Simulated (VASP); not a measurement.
# Vibrations of ZnGeP2: a test of the settings, part 2 of 3

How far do the zone-centre frequencies of ZnGeP2 depend on the numerical settings? The starting structure is a cell with measured lattice constants from the literature and the atomic positions of a computed structure of the Materials Project.

VASP 6.6.1.

### 2. Reference modes (continued)

Level of this step: LDA; plane waves and PAW (Ge_d, Zn, P) (VASP).

OUTCAR, selected parts (step 2):

```text
ion  position               nearest neighbor table
   1  0.500  0.500  0.000-   7 2.32   6 2.32   5 2.32   8 2.32
   2  0.250  0.750  0.500-   5 2.32   6 2.32   7 2.32   8 2.32
   3  0.000  0.000  0.000-   5 2.32   8 2.32   7 2.32   6 2.32
   4  0.750  0.250  0.500-   6 2.32   7 2.32   5 2.32   8 2.32
   5  0.624  0.125  0.999-   2 2.32   1 2.32   4 2.32   3 2.32
   6  0.375  0.376  0.501-   1 2.32   2 2.32   4 2.32   3 2.32
   7  0.875  0.874  0.499-   1 2.32   2 2.32   3 2.32   4 2.32
   8  0.126  0.625  0.001-   1 2.32   2 2.32   3 2.32   4 2.32

  LATTYP: Found a body centered tetragonal cell.
 ALAT       =     5.3755185644
 C/A-ratio  =     1.9764783075

 Subroutine GETGRP returns: Found  8 space group operations
 (whereof  4 operations were pure point group operations)

The static configuration has the point symmetry S_4 .
 The point group associated with its full space group is D_2d.

 Found     30 irreducible k-points:

   k-points           NKPTS =     30   k-points in BZ     NKDIM =     30   number of bands    NBANDS=     44

   dimension x,y,z NGX =    48 NGY =   48 NGZ =   48
   dimension x,y,z NGXF=    96 NGYF=   96 NGZF=   96

   ENCUT  =  450.0 eV  33.07 Ry    5.75 a.u.  11.30 11.30 11.30*2*pi/ulx,y,z

   NELECT =      72.0000    total number of electrons

 k-points in reciprocal lattice and weights: Automatic mesh
   0.00000000  0.00000000  0.00000000       0.005
   0.16666667 -0.00000000  0.00000000       0.037
   0.33333333  0.00000000 -0.00000000       0.037
   0.50000000  0.00000000 -0.00000000       0.019
   0.16666667  0.16666667  0.00000000       0.037
   0.33333333  0.16666667 -0.00000000       0.074
   0.50000000  0.16666667  0.00000000       0.074
  -0.33333333  0.16666667  0.00000000       0.074
  -0.16666667  0.16666667  0.00000000       0.019
[...]
-0.33333333 -0.33333333  0.33333333       0.009
   0.50000000  0.50000000  0.50000000       0.005

 average (electrostatic) potential at core
       1 -75.7288       2 -75.7333       3 -35.7476       4 -35.7626       5 -84.8707
       6 -84.8705       7 -84.8709       8 -84.8707

 E-fermi :   4.7731

 k-point     1 :       0.0000    0.0000    0.0000
  band No.  band energies     occupation
    ...
     32       1.8437      2.00000
     33       1.8509      2.00000
     34       4.5363      2.00000
     35       4.5586      2.00000
     36       4.6141      2.00000
     37       5.7965      0.00000
     38       6.0658      0.00000
     39       6.1037      0.00000
     40       7.6798      0.00000
     41       7.6989      0.00000
    ...

 k-point     2 :       0.1667   -0.0000    0.0000
  band No.  band energies     occupation
    ...
     32       1.8058      2.00000
     33       1.9489      2.00000
     34       3.3787      2.00000
     35       4.0822      2.00000
     36       4.4010      2.00000
     37       6.3387      0.00000
     38       6.6198      0.00000
     39       6.7153      0.00000
     40       7.5227      0.00000
     41       7.6373      0.00000
    ...

 k-point     3 :       0.3333    0.0000   -0.0000
  band No.  band energies     occupation
    ...
     32       1.6412      2.00000
     33       2.1185      2.00000
     34       2.6125      2.00000
     35       3.2299      2.00000
     36       3.9451      2.00000
     37       6.5569      0.00000
     38       7.0248      0.00000
     39       7.3677      0.00000
     40       7.7234      0.00000
     41       8.0844      0.00000
    ...

  Total       -0.0032046     -0.0030950     -0.0060769      0.1211880      0.0190124      0.0002888
  in kB       -0.0334478     -0.0323030     -0.0634263      1.2648738      0.1984379      0.0030143
  external PRESSURE =      -0.0430590 kB  Pullay stress =       0.0000000 kB

  energy-cutoff  :      450.00
  volume of cell :      153.51
      direct lattice vectors                 reciprocal lattice vectors
    -2.687759282  2.687759282  5.312297917     0.000000000  0.186028564  0.094121227
     2.687759282 -2.687759282  5.312297917     0.186028564  0.000000000  0.094121227
     2.687759282  2.687759282 -5.312297917     0.186028564  0.186028564  0.000000000

 POSITION                                       TOTAL-FORCE (eV/Angst)
 -----------------------------------------------------------------------------------
      0.00000      0.00000      5.31230        -0.029809      0.031700     -0.043756
      2.68776      0.00000      2.65615        -0.031195     -0.033056     -0.044513
      0.00000      0.00000      0.00000         0.024760     -0.023211     -0.030887
      0.00000      2.68776      2.65615         0.025934      0.024465     -0.031555
      1.34388      4.02744     -1.34307         0.013407      0.001284      0.183270
      1.34808      1.34388      1.32807        -0.003167     -0.001104     -0.017840
      1.33968      1.34388      6.64037        -0.001180      0.001024     -0.017824
      1.34388     -1.33968      3.98422         0.001250     -0.001101      0.003105
 -----------------------------------------------------------------------------------
    total drift:                                0.000025      0.000009     -0.000157

  FREE ENERGIE OF THE ION-ELECTRON SYSTEM (eV)
  ---------------------------------------------------
  free  energy   TOTEN  =       -39.9553692562 eV

  energy  without entropy=      -39.9553692562  energy(sigma->0) =      -39.95536926

 Eigenvectors and eigenvalues of the dynamical matrix
 ----------------------------------------------------

   1 f  =   11.791630 THz    74.088994 2PiTHz  393.326426 cm-1    48.766240 meV
             X         Y         Z           dx          dy          dz
      0.000000  0.000000  5.312298     0.000000   -0.000000   -0.293089
      2.687759  0.000000  2.656149     0.000000    0.000000   -0.293089
      0.000000  0.000000  0.000000     0.000000   -0.000000    0.068081
      0.000000  2.687759  2.656149     0.000000    0.000000    0.068081
      1.343880  4.027435 -1.328074     0.417186   -0.000000    0.175179
      1.348083  1.343880  1.328074    -0.000000   -0.417186    0.175179
      1.339676  1.343880  6.640372     0.000000    0.417186    0.175179
      1.343880 -1.339676  3.984223    -0.417186    0.000000    0.175179

   2 f  =   11.576400 THz    72.736668 2PiTHz  386.147150 cm-1    47.876123 meV
             X         Y         Z           dx          dy          dz
      0.000000  0.000000  5.312298     0.000000    0.000000   -0.232265
      2.687759  0.000000  2.656149     0.000000   -0.000000    0.232265
      0.000000  0.000000  0.000000     0.000000    0.000000    0.153012
      0.000000  2.687759  2.656149     0.000000   -0.000000   -0.153012
      1.343880  4.027435 -1.328074     0.000000   -0.459696    0.000000
      1.348083  1.343880  1.328074    -0.459696    0.000000   -0.000000
      1.339676  1.343880  6.640372     0.459696   -0.000000    0.000000
      1.343880 -1.339676  3.984223     0.000000    0.459696   -0.000000

   3 f  =   11.300042 THz    71.000259 2PiTHz  376.928834 cm-1    46.733198 meV
             X         Y         Z           dx          dy          dz
      0.000000  0.000000  5.312298     0.193212    0.310099    0.000000
      2.687759  0.000000  2.656149    -0.201434    0.304822   -0.000000
      0.000000  0.000000  0.000000    -0.009038    0.047901   -0.000000
      0.000000  2.687759  2.656149     0.007754    0.048125   -0.000000
      1.343880  4.027435 -1.328074     0.005852   -0.103198    0.005379
      1.348083  1.343880  1.328074     0.001380   -0.437663    0.402328
      1.339676  1.343880  6.640372     0.001380   -0.437663   -0.402328
      1.343880 -1.339676  3.984223     0.005852   -0.103198   -0.005379

   4 f  =   11.300042 THz    71.000259 2PiTHz  376.928834 cm-1    46.733198 meV
             X         Y         Z           dx          dy          dz
      0.000000  0.000000  5.312298    -0.310099    0.193212   -0.000000
      2.687759  0.000000  2.656149    -0.304822   -0.201434   -0.000000
      0.000000  0.000000  0.000000    -0.047901   -0.009038   -0.000000
      0.000000  2.687759  2.656149    -0.048125    0.007754   -0.000000
      1.343880  4.027435 -1.328074     0.437663    0.001380    0.402328
      1.348083  1.343880  1.328074     0.103198    0.005852   -0.005379
      1.339676  1.343880  6.640372     0.103198    0.005852    0.005379
      1.343880 -1.339676  3.984223     0.437663    0.001380   -0.402328

   5 f  =   11.005796 THz    69.151453 2PiTHz  367.113825 cm-1    45.516293 meV
             X         Y         Z           dx          dy          dz
      0.000000  0.000000  5.312298    -0.216682   -0.248826   -0.000000
      2.687759  0.000000  2.656149    -0.216603    0.248894    0.000000
      0.000000  0.000000  0.000000    -0.121056   -0.107035    0.000000
      0.000000  2.687759  2.656149    -0.121022    0.107073   -0.000000
      1.343880  4.027435 -1.328074    -0.077987   -0.000092   -0.125607
      1.348083  1.343880  1.328074     0.585803    0.000012   -0.000020
      1.339676  1.343880  6.640372     0.585803    0.000012    0.000020
      1.343880 -1.339676  3.984223    -0.077987   -0.000092    0.125607

   6 f  =   11.005796 THz    69.151453 2PiTHz  367.113825 cm-1    45.516293 meV
             X         Y         Z           dx          dy          dz
      0.000000  0.000000  5.312298    -0.248826    0.216682    0.000000
      2.687759  0.000000  2.656149     0.248894    0.216603   -0.000000
      0.000000  0.000000  0.000000    -0.107035    0.121056    0.000000
      0.000000  2.687759  2.656149     0.107073    0.121022   -0.000000
      1.343880  4.027435 -1.328074     0.000012   -0.585803    0.000020
      1.348083  1.343880  1.328074    -0.000092    0.077987   -0.125607
      1.339676  1.343880  6.640372    -0.000092    0.077987    0.125607
      1.343880 -1.339676  3.984223     0.000012   -0.585803   -0.000020

   7 f  =   10.867263 THz    68.281027 2PiTHz  362.492872 cm-1    44.943368 meV
             X         Y         Z           dx          dy          dz
      0.000000  0.000000  5.312298     0.000000   -0.000000   -0.000000
      2.687759  0.000000  2.656149     0.000000    0.000000   -0.000000
      0.000000  0.000000  0.000000     0.000000    0.000000    0.000000
      0.000000  2.687759  2.656149     0.000000   -0.000000    0.000000
      1.343880  4.027435 -1.328074     0.118117    0.000000    0.485848
      1.348083  1.343880  1.328074    -0.000000    0.118117   -0.485848
      1.339676  1.343880  6.640372    -0.000000   -0.118117   -0.485848
      1.343880 -1.339676  3.984223    -0.118117   -0.000000    0.485848

   8 f  =   10.477134 THz    65.829777 2PiTHz  349.479588 cm-1    43.329927 meV
             X         Y         Z           dx          dy          dz
      0.000000  0.000000  5.312298    -0.000000    0.000000    0.195477
      2.687759  0.000000  2.656149    -0.000000   -0.000000    0.195477
      0.000000  0.000000  0.000000    -0.000000    0.000000    0.312080
      0.000000  2.687759  2.656149    -0.000000   -0.000000    0.312080
      1.343880  4.027435 -1.328074     0.201262   -0.000000   -0.376419
      1.348083  1.343880  1.328074    -0.000000   -0.201262   -0.376419
      1.339676  1.343880  6.640372    -0.000000    0.201262   -0.376419
      1.343880 -1.339676  3.984223    -0.201262    0.000000   -0.376419

   9 f  =   10.208740 THz    64.143405 2PiTHz  340.526912 cm-1    42.219937 meV
             X         Y         Z           dx          dy          dz
      0.000000  0.000000  5.312298    -0.010923   -0.012739   -0.000000
      2.687759  0.000000  2.656149     0.012242   -0.011477   -0.000000
      0.000000  0.000000  0.000000    -0.216056   -0.245637    0.000000
      0.000000  2.687759  2.656149     0.241455   -0.220719    0.000000
      1.343880  4.027435 -1.328074    -0.022308   -0.052214    0.025606
      1.348083  1.343880  1.328074     0.002844    0.409592    0.470157
      1.339676  1.343880  6.640372     0.002844    0.409592   -0.470157
      1.343880 -1.339676  3.984223    -0.022308   -0.052214   -0.025606

  10 f  =   10.208740 THz    64.143405 2PiTHz  340.526912 cm-1    42.219937 meV
             X         Y         Z           dx          dy          dz
      0.000000  0.000000  5.312298    -0.012739    0.010923   -0.000000
      2.687759  0.000000  2.656149    -0.011477   -0.012242   -0.000000
      0.000000  0.000000  0.000000    -0.245637    0.216056   -0.000000
      0.000000  2.687759  2.656149    -0.220719   -0.241455   -0.000000
      1.343880  4.027435 -1.328074     0.409592   -0.002844   -0.470157
      1.348083  1.343880  1.328074    -0.052214    0.022308    0.025606
      1.339676  1.343880  6.640372    -0.052214    0.022308   -0.025606
      1.343880 -1.339676  3.984223     0.409592   -0.002844    0.470157

  11 f  =    9.824857 THz    61.731399 2PiTHz  327.721964 cm-1    40.632327 meV
             X         Y         Z           dx          dy          dz
      0.000000  0.000000  5.312298     0.000000    0.000000   -0.000000
      2.687759  0.000000  2.656149     0.000000    0.000000   -0.000000
      0.000000  0.000000  0.000000     0.000000    0.000000   -0.000000
      0.000000  2.687759  2.656149     0.000000    0.000000   -0.000000
    [... 144 further lines ...]
      1.348083  1.343880  1.328074    -0.000000   -0.001016    0.278315
      1.339676  1.343880  6.640372    -0.000000    0.001016    0.278315
      1.343880 -1.339676  3.984223    -0.001016   -0.000000    0.278315

 ELASTIC MODULI CONTR FROM IONIC RELAXATION (kBar)
 Direction    XX          YY          ZZ          XY          YZ          ZX
 --------------------------------------------------------------------------------
 XX         -39.1987      4.3034      1.2181      0.0000      0.0000      0.0000
 YY           4.3034    -39.1987      1.2181     -0.0000     -0.0000      0.0000
 ZZ           1.2181      1.2181     -0.0850      0.0000      0.0000     -0.0000
 XY           0.0000     -0.0000     -0.0000   -276.5099      0.0000      0.0000
 YZ          -0.0000     -0.0000      0.0000      0.0000   -278.7863      0.0000
 ZX           0.0000      0.0000     -0.0000      0.0000      0.0000   -278.7863
 --------------------------------------------------------------------------------

 total charge
# of ion       s       p       d       tot
------------------------------------------
    1        1.112   1.274  10.091  12.476
    2        1.112   1.274  10.091  12.476
    3        0.607   0.619   9.748  10.974
    4        0.607   0.619   9.748  10.974
    5        1.034   1.503   0.000   2.538
    6        1.034   1.503   0.000   2.538
    7        1.034   1.503   0.000   2.538
    8        1.034   1.503   0.000   2.538
--------------------------------------------------
tot          7.576   9.799  39.677  57.051

[... 3 further parts left out ...]
```

The last energy, forces, stress and levels in OUTCAR belong to the last displaced cell, not to the cell of POSCAR.

Reference: the zone-centre modes are at the top B2 (3) 393.3, B1 (3) 386.1, E (6) 376.9, E (5) 367.1 cm⁻¹, at the bottom E (2) 139.7, B1 (1) 124.3, B2 (1) 121.4, E (1) 95.4 cm⁻¹, with 7 more of the listed ones between.

### 3. Modes with a 3×3×3 mesh

Against step 2 the input has a 3×3×3 mesh (also changed: KPAR).

The input, INCAR:

```
SYSTEM = ZnGeP2
PREC = Accurate
ENCUT = 450
EDIFF = 1E-08
NELM = 100
ISMEAR = 0
SIGMA = 0.03
LREAL = .FALSE.
ALGO = Normal
GGA = CA
NBANDS = 44
LORBIT = 11
LWAVE = .FALSE.
LCHARG = .FALSE.
KPAR = 2
IBRION = 6
NFREE = 2
POTIM = 0.015
NSW = 1
ISIF = 2
```

The input, POSCAR:

```
ZnGeP2
1.0
   -2.6877592822      2.6877592822      5.3122979170
    2.6877592822     -2.6877592822      5.3122979170
    2.6877592822      2.6877592822     -5.3122979170
Ge Zn P
2 2 4
Direct
    0.5000000000      0.5000000000      0.0000000000
    0.2500000000      0.7500000000      0.5000000000
    0.0000000000      0.0000000000      0.0000000000
    0.7500000000      0.2500000000      0.5000000000
    0.6242179803      0.1250000000      0.9992179803
    0.3750000000      0.3757820197      0.5007820197
    0.8750000000      0.8742179803      0.4992179803
    0.1257820197      0.6250000000      0.0007820197
```

The input, KPOINTS:

```
Automatic mesh
0
Gamma
3 3 3
0 0 0
```

Potentials, in the order of the species: Ge_d, Zn and P (LDA family, release 64).

Launch:

```console
$ mpirun -np 8 vasp_std
```

The log of the run:

```text
[banner, memory and clock lines left out]
running    8 mpi-ranks, on    1 nodes
[...]
[... a notice as in an earlier step ...]

 LDA part: xc-table for (Slater(with rela. corr.)+CA(PZ))
 , standard interpolation
 POSCAR, INCAR and KPOINTS ok, starting setup
[...]
entering main loop
       N       E                     dE             d eps       ncg     rms          rms(c)
DAV:   1     0.642789962971E+03    0.64279E+03   -0.31050E+04   644   0.280E+03
DAV:   2     0.749332025116E+02   -0.56786E+03   -0.55088E+03   528   0.740E+02
DAV:   3    -0.340222219201E+02   -0.10896E+03   -0.10734E+03   584   0.195E+02
DAV:   4    -0.411701403412E+02   -0.71479E+01   -0.71168E+01   632   0.558E+01
[...]
DAV:  15    -0.398918046740E+02    0.86160E-07   -0.11179E-06   676   0.112E-02    0.712E-04
DAV:  16    -0.398918046576E+02    0.16367E-07   -0.15258E-07   628   0.436E-03    0.386E-04
DAV:  17    -0.398918046596E+02   -0.19991E-08   -0.14448E-08   352   0.783E-04
   1 F= -.39891805E+02 E0= -.39891805E+02  d E =-.992466E-21
[... from here on, the cycles between the ionic steps are left out ...]
   2 F= -.39890342E+02 E0= -.39890342E+02  d E =-.240681E-21
   3 F= -.39890342E+02 E0= -.39890342E+02  d E =-.241432E-21
   4 F= -.39890310E+02 E0= -.39890310E+02  d E =-.416769E-22
   5 F= -.39890310E+02 E0= -.39890310E+02  d E =-.400173E-22
   6 F= -.39890899E+02 E0= -.39890899E+02  d E =-.345676E-21
   7 F= -.39890899E+02 E0= -.39890899E+02  d E =-.347417E-21
   8 F= -.39890863E+02 E0= -.39890863E+02  d E =-.992091E-21
   9 F= -.39890863E+02 E0= -.39890863E+02  d E =-.990924E-21
  10 F= -.39890427E+02 E0= -.39890427E+02  d E =-.136049E-20
  11 F= -.39890427E+02 E0= -.39890427E+02  d E =-.135057E-20
  12 F= -.39890095E+02 E0= -.39890095E+02  d E =-.925704E-20
  13 F= -.39890736E+02 E0= -.39890736E+02  d E =-.593551E-22
  14 F= -.39890434E+02 E0= -.39890434E+02  d E =-.173033E-22
  15 F= -.39890434E+02 E0= -.39890434E+02  d E =-.173604E-22
 Finite differences progress:
  Degree of freedom:   7/  7
  Displacement:        2/  2
  Total:              14/ 14
```

The job ended after 70 s (8 MPI ranks of Intel Xeon 6975P-C (Granite Rapids), shared host; peak memory 1.9 GiB; 9.2 min of CPU time).

OUTCAR, selected parts (step 3):

```text
  Total        0.0230855      0.0232059     -0.1597978      0.1229527      0.0194988      0.0002770
  in kB        0.2409496      0.2422063     -1.6678551      1.2832917      0.2035148      0.0028906
  external PRESSURE =      -0.3948997 kB  Pullay stress =       0.0000000 kB

 POSITION                                       TOTAL-FORCE (eV/Angst)
 -----------------------------------------------------------------------------------
      0.00000      0.00000      5.31230        -0.029407      0.031402     -0.044317
      2.68776      0.00000      2.65615        -0.030804     -0.032758     -0.045075
      0.00000      0.00000      0.00000         0.024655     -0.023081     -0.031185
      0.00000      2.68776      2.65615         0.025832      0.024335     -0.031861
      1.34388      4.02744     -1.34307         0.013063     -0.021211      0.182799
      1.34808      1.34388      1.32807         0.019247     -0.001297     -0.016710
      1.33968      1.34388      6.64037        -0.023734      0.001224     -0.016698
      1.34388     -1.33968      3.98422         0.001148      0.021386      0.003048
 -----------------------------------------------------------------------------------
    total drift:                               -0.000067     -0.000002     -0.000126

  FREE ENERGIE OF THE ION-ELECTRON SYSTEM (eV)
  ---------------------------------------------------
  free  energy   TOTEN  =       -39.8904336217 eV

  energy  without entropy=      -39.8904336217  energy(sigma->0) =      -39.89043362

[... 1 part as in an earlier step ...]

[... 2 further parts left out ...]
[key lines of the parts left out:]
E-fermi :   4.8215
```

The last energy, forces and stress in OUTCAR belong to the last displaced cell, not to that of POSCAR.

With a 3×3×3 mesh the modes are at the top B2 (3) 393.6, B1 (3) 385.4 cm⁻¹, at the bottom B2 (1) 122.2, E (1) 94.7 cm⁻¹, with 11 more of the listed ones between; the largest shift is -2.3 cm⁻¹, in A2 (2), from the reference.

(Continued in part 3 of 3.)

[Lines on the potential files, build, host, timing and source positions are cut from VASP's logs without a mark.]

[Logs are printed without paths, hosts, clocks, repeated set-up lines and the standing remarks that a program may print on its own settings, such as how far it seeks lower states.]

[Hosts, paths, dates, database ids (printed as entryN), source tags and the programs' standing remarks are cut or masked in the printed files.]
